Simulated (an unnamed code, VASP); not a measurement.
# Cross-check of PtSe2 (Sudovikovite) between VASP and the unnamed code

Aim: how closely do two programs agree when they are given the same cell, functional and k mesh? The cell is taken from a series of runs on this material, whose earlier steps may have relaxed, scaled, displaced or heated it; both programs get it as it stands.

Main program and level: unnamed code; plane waves, with VASP 6.6.1 beside it; PBE, spin-orbit coupling.

## (1) The starting structure

The structure is trigonal, space group P-3m1 (No. 164). The conventional cell has a = 3.724 Å, b = 3.724 Å, c = 5.062 Å, α = 90.00°, β = 90.00°, γ = 120.00°. Nearest to Pt lie 6 Se at 2.49 Å. Nearest to Se lie 3 Pt at 2.49 Å. Farther neighbours and most contacts between anions are not listed.

## (2) VASP: single point, PBE, spin-orbit coupling

A single point takes one fixed geometry, so differences don't come from the geometry; what else differs is listed under the comparison.

Lines of VASP's logs that name or quote its potential files are left out.

INCAR

```
SYSTEM = PtSe2
PREC = Accurate
ENCUT = 400
EDIFF = 1E-06
NELM = 200
ISMEAR = -1
SIGMA = 0.08
LREAL = .FALSE.
ALGO = Normal
GGA = PE
LNONCOLLINEAR = .TRUE.
MAGMOM = 0 0 0 0 0 0 0 0 0 0 0 0 0 0 0 0 0 0 0 0 0 0 0 0 0 0 0
NBANDS = 84
GGA_COMPAT = .FALSE.
LASPH = .TRUE.
LSORBIT = .TRUE.
LMAXMIX = 4
LORBIT = 11
LWAVE = .FALSE.
LCHARG = .FALSE.
ISIF = 2
KPAR = 2
```

POSCAR

```
PtSe2
1.0
    3.7240000000      0.0000000000      5.0620000000
    1.8620000000      3.2250786037     -5.0620000000
   -1.8620000000      3.2250786037      5.0620000000
Pt Se
3 6
Direct
    0.0000000000      0.0000000000      0.0000000000
    0.3333333333      0.6666666667      0.3333333333
    0.6666666667      0.3333333333      0.6666666667
    0.5833333334      0.0833333333      0.2500000000
    0.9166666667      0.7500000000      0.5833333333
    0.2500000000      0.4166666667      0.9166666666
    0.0833333333      0.2500000000      0.4166666667
    0.4166666666      0.9166666667      0.7500000000
    0.7500000000      0.5833333333      0.0833333334
```

KPOINTS

```
Automatic mesh
0
Gamma
6 6 6
0 0 0
```

PAW data sets: Pt and Se (PBE family, release 64).

Started as:

```bash
$ mpirun -np 2 vasp_ncl
```

Numbers of over 12 decimals in the logs are rounded to 6 here.

Log:

```text
[banner, memory and clock lines left out]
running    2 mpi-ranks, on    1 nodes
 distrk:  each k-point on    1 cores,    2 groups
 distr:  one band on    1 cores,    1 groups

 POSCAR found type information on POSCAR PtSe
 POSCAR found :  2 types and       9 ions
 LDA part: xc-table for (Slater+PW92), standard interpolation
 POSCAR, INCAR and KPOINTS ok, starting setup
 FFT: planning ... GRIDC
 FFT: planning ... GRID_SOFT
 FFT: planning ... GRID
 WAVECAR not read
 entering main loop
       N       E                     dE             d eps       ncg     rms          rms(c)
DAV:   1     0.342439343509E+03    0.34244E+03   -0.25690E+04  6720   0.114E+03
DAV:   2    -0.203662731604E+02   -0.36281E+03   -0.34710E+03  7988   0.243E+02
DAV:   3    -0.456834140644E+02   -0.25317E+02   -0.24518E+02  7712   0.615E+01
DAV:   4    -0.462161945709E+02   -0.53278E+00   -0.52930E+00  7768   0.934E+00
DAV:   5    -0.462290359109E+02   -0.12841E-01   -0.12817E-01  8024   0.131E+00    0.254E+01
DAV:   6    -0.443575828961E+02    0.18715E+01   -0.12961E+01  7076   0.250E+01    0.157E+01
DAV:   7    -0.438240744664E+02    0.53351E+00   -0.27424E+00  6996   0.118E+01    0.816E+00
DAV:   8    -0.437928643880E+02    0.31210E-01   -0.29736E-01  7392   0.202E+00    0.298E+00
DAV:   9    -0.437650834116E+02    0.27781E-01   -0.47337E-02  7328   0.162E+00    0.667E-01
DAV:  10    -0.437646952990E+02    0.38811E-03   -0.14701E-02  7636   0.588E-01    0.209E-01
DAV:  11    -0.437649002128E+02   -0.20491E-03   -0.92667E-04  7392   0.162E-01    0.902E-02
DAV:  12    -0.437649555746E+02   -0.55362E-04   -0.52943E-05  7648   0.393E-02    0.318E-02
DAV:  13    -0.437649596962E+02   -0.41216E-05   -0.10979E-05  7288   0.199E-02    0.144E-02
DAV:  14    -0.437649619000E+02   -0.22038E-05   -0.71723E-06  7440   0.126E-02    0.356E-03
DAV:  15    -0.437649627115E+02   -0.81146E-06   -0.55884E-07  4292   0.383E-03
   1 F= -.43764963E+02 E0= -.43744023E+02  d E =-.418804E-01  mag=    -0.0000    -0.0000    -0.0000
```

OUTCAR, selected parts (step 2):

```text
ion  position               nearest neighbor table
   1  0.000  0.000  0.000-   4 2.49   8 2.49   7 2.49   5 2.49   6 2.49   9 2.49
   2  0.333  0.667  0.333-   5 2.49   4 2.49   6 2.49   8 2.49   9 2.49   7 2.49
   3  0.667  0.333  0.667-   7 2.49   8 2.49   9 2.49   4 2.49   6 2.49   5 2.49
   4  0.583  0.083  0.250-   1 2.49   2 2.49   3 2.49
   5  0.917  0.750  0.583-   2 2.49   1 2.49   3 2.49
   6  0.250  0.417  0.917-   2 2.49   3 2.49   1 2.49
   7  0.083  0.250  0.417-   3 2.49   1 2.49   2 2.49
   8  0.417  0.917  0.750-   1 2.49   3 2.49   2 2.49
   9  0.750  0.583  0.083-   3 2.49   2 2.49   1 2.49

  LATTYP: Found a trigonal (rhomboedric) cell.
 ALAT       =     6.2842676582
 COS(alpha) =     0.4732539890

 Subroutine GETGRP returns: Found  6 space group operations
 (whereof  6 operations were pure point group operations)

The static configuration has the point symmetry S_6 .

 Found     40 irreducible k-points:

   k-points           NKPTS =     40   k-points in BZ     NKDIM =     40   number of bands    NBANDS=     84

   dimension x,y,z NGX =    42 NGY =   42 NGZ =   42
   dimension x,y,z NGXF=    84 NGYF=   84 NGZF=   84

   ENCUT  =  400.0 eV  29.40 Ry    5.42 a.u.  10.25 10.25 10.25*2*pi/ulx,y,z

   NELECT =      66.0000    total number of electrons

 k-points in reciprocal lattice and weights: Automatic mesh
   0.00000000  0.00000000  0.00000000       0.005
   0.16666667  0.00000000 -0.00000000       0.028
   0.33333333  0.00000000 -0.00000000       0.028
   0.50000000  0.00000000 -0.00000000       0.014
   0.16666667  0.16666667 -0.00000000       0.028
   0.33333333  0.16666667  0.00000000       0.028
  -0.00000000 -0.16666667 -0.33333333       0.028
   0.50000000  0.16666667 -0.00000000       0.028
  -0.00000000 -0.16666667  0.50000000       0.028
[...]
0.33333333 -0.33333333  0.33333333       0.009
   0.50000000  0.50000000  0.50000000       0.005

 average (electrostatic) potential at core
       1 -68.7225       2 -68.7225       3 -68.7225       4 -52.7327       5 -52.7327
       6 -52.7327       7 -52.7327       8 -52.7327       9 -52.7327

 E-fermi :   6.5801

 k-point     1 :       0.0000    0.0000    0.0000
  band No.  band energies     occupation
    ...
     60       4.3139      1.00000
     61       5.1644      1.00000
     62       5.1644      1.00000
     63       5.7032      0.99998
     64       5.7032      0.99998
     65       6.9832      0.00644
     66       6.9832      0.00644
     67       7.9616      0.00000
     68       7.9616      0.00000
     69       8.0237      0.00000
    ...

 k-point     2 :       0.1667    0.0000   -0.0000
  band No.  band energies     occupation
    ...
     60       4.6516      1.00000
     61       4.9277      1.00000
     62       4.9277      1.00000
     63       5.4707      1.00000
     64       5.4707      1.00000
     65       6.6899      0.20232
     66       6.6899      0.20232
     67       7.3052      0.00012
     68       7.3052      0.00012
     69       7.8086      0.00000
    ...

 k-point     3 :       0.3333    0.0000   -0.0000
  band No.  band energies     occupation
    ...
     62       4.9595      1.00000
     63       5.1713      1.00000
     64       5.1713      1.00000
     65       6.1590      0.99485
     66       6.1590      0.99485
     67       7.0166      0.00425
     68       7.0166      0.00425
     69       7.6927      0.00000
     70       7.6927      0.00000
     71       7.7658      0.00000
    ...

  Total        9.1885639      9.1885639      7.0020118      0.0000001      0.0000000      0.0000000
  in kB       80.7169700     80.7169700     61.5091959      0.0000005      0.0000000      0.0000000
  external PRESSURE =      74.3143787 kB  Pullay stress =       0.0000000 kB

  energy-cutoff  :      400.00
  volume of cell :      182.39
      direct lattice vectors                 reciprocal lattice vectors
     3.724000000  0.000000000  5.062000000     0.179018976  0.000000000  0.065850125
     1.862000000  3.225078604 -5.062000000     0.089509488  0.155034981 -0.065850125
    -1.862000000  3.225078604  5.062000000    -0.089509488  0.155034981  0.065850125

 POSITION                                       TOTAL-FORCE (eV/Angst)
 -----------------------------------------------------------------------------------
      0.00000      0.00000      0.00000         0.000000      0.000000     -0.000000
      1.86200      3.22508     -0.00000         0.000000     -0.000000     -0.000000
      1.86200      3.22508      5.06200         0.000000      0.000000     -0.000000
      1.86200      1.07503      3.79650         0.000000      0.000000     -0.599546
      3.72400      4.30010      3.79650         0.000000      0.000000     -0.599546
      0.00000      4.30010      3.79650        -0.000000      0.000000     -0.599546
     -0.00000      2.15005      1.26550        -0.000000      0.000000      0.599546
      1.86200      5.37513      1.26550        -0.000000      0.000000      0.599546
      3.72400      2.15005      1.26550        -0.000000      0.000000      0.599546
 -----------------------------------------------------------------------------------
    total drift:                               -0.000000      0.000000      0.000000

  FREE ENERGIE OF THE ION-ELECTRON SYSTEM (eV)
  ---------------------------------------------------
  free  energy   TOTEN  =       -43.7649627115 eV

  energy  without entropy=      -43.7230822958  energy(sigma->0) =      -43.74402250

 Spin-Orbit-Coupling matrix elements
 Ion:    1  E_soc:     -0.7290791
 Ion:    2  E_soc:     -0.7290791
 Ion:    3  E_soc:     -0.7290791
 Ion:    4  E_soc:     -0.0313053
 Ion:    5  E_soc:     -0.0313053
 Ion:    6  E_soc:     -0.0313053
 Ion:    7  E_soc:     -0.0313053
 Ion:    8  E_soc:     -0.0313053
 Ion:    9  E_soc:     -0.0313053

 total charge
# of ion       s       p       d       tot
------------------------------------------
    1        0.694   0.743   8.020   9.456
    2        0.694   0.743   8.020   9.456
    3        0.694   0.743   8.020   9.456
    4        1.485   2.247   0.070   3.803
    5        1.485   2.247   0.070   3.803
    6        1.485   2.247   0.070   3.803
    7        1.485   2.247   0.070   3.803
    8        1.485   2.247   0.070   3.803
    9        1.485   2.247   0.070   3.803
--------------------------------------------------
tot         10.993  15.710  24.482  51.185

 magnetization (x)
# of ion       s       p       d       tot
------------------------------------------
    1        0.000  -0.000   0.000   0.000
    2        0.000   0.000   0.000   0.000
    3        0.000  -0.000   0.000   0.000
    4        0.000   0.000   0.000   0.000
    5        0.000   0.000   0.000   0.000
    6        0.000   0.000   0.000   0.000
    7        0.000   0.000   0.000   0.000
    8        0.000   0.000  -0.000   0.000
    9       -0.000   0.000  -0.000   0.000
--------------------------------------------------
tot          0.000   0.000   0.000   0.000

 magnetization (y)
# of ion       s       p       d       tot
------------------------------------------
    1        0.000   0.000   0.000   0.000
    2        0.000   0.000   0.000   0.000
    3        0.000   0.000   0.000   0.000
    4        0.000  -0.000  -0.000  -0.000
    5        0.000   0.000  -0.000   0.000
    6       -0.000  -0.000   0.000  -0.000
    7        0.000  -0.000   0.000   0.000
    8        0.000  -0.000  -0.000  -0.000
    9        0.000  -0.000  -0.000  -0.000
--------------------------------------------------
tot          0.000  -0.000  -0.000  -0.000

 magnetization (z)
# of ion       s       p       d       tot
------------------------------------------
    1       -0.000  -0.000  -0.000  -0.000
    2       -0.000  -0.000  -0.000  -0.000
    3       -0.000  -0.000  -0.000  -0.000
    4        0.000  -0.000   0.000   0.000
    5        0.000  -0.000   0.000   0.000
    6        0.000  -0.000   0.000   0.000
    7        0.000  -0.000   0.000   0.000
    8        0.000  -0.000   0.000   0.000
    9        0.000  -0.000   0.000   0.000
--------------------------------------------------
tot         -0.000  -0.000  -0.000  -0.000

[... 3 further parts left out ...]
```

The run ends at a pressure of 7.43 GPa, with forces up to 0.60 eV/Å.

[end of part 1 of 2]

[Lines on the potential files, build, host, timing and source positions are cut from VASP's logs without a mark.]

[Logs are printed without paths, hosts, clocks, repeated set-up lines and the standing remarks that a program may print on its own settings, such as how far it seeks lower states.]

[Hosts, paths, dates, database ids (printed as entryN), source tags and the programs' standing remarks are cut or masked in the printed files.]

[VASP runs that did not converge can be left out without a line of their own.]
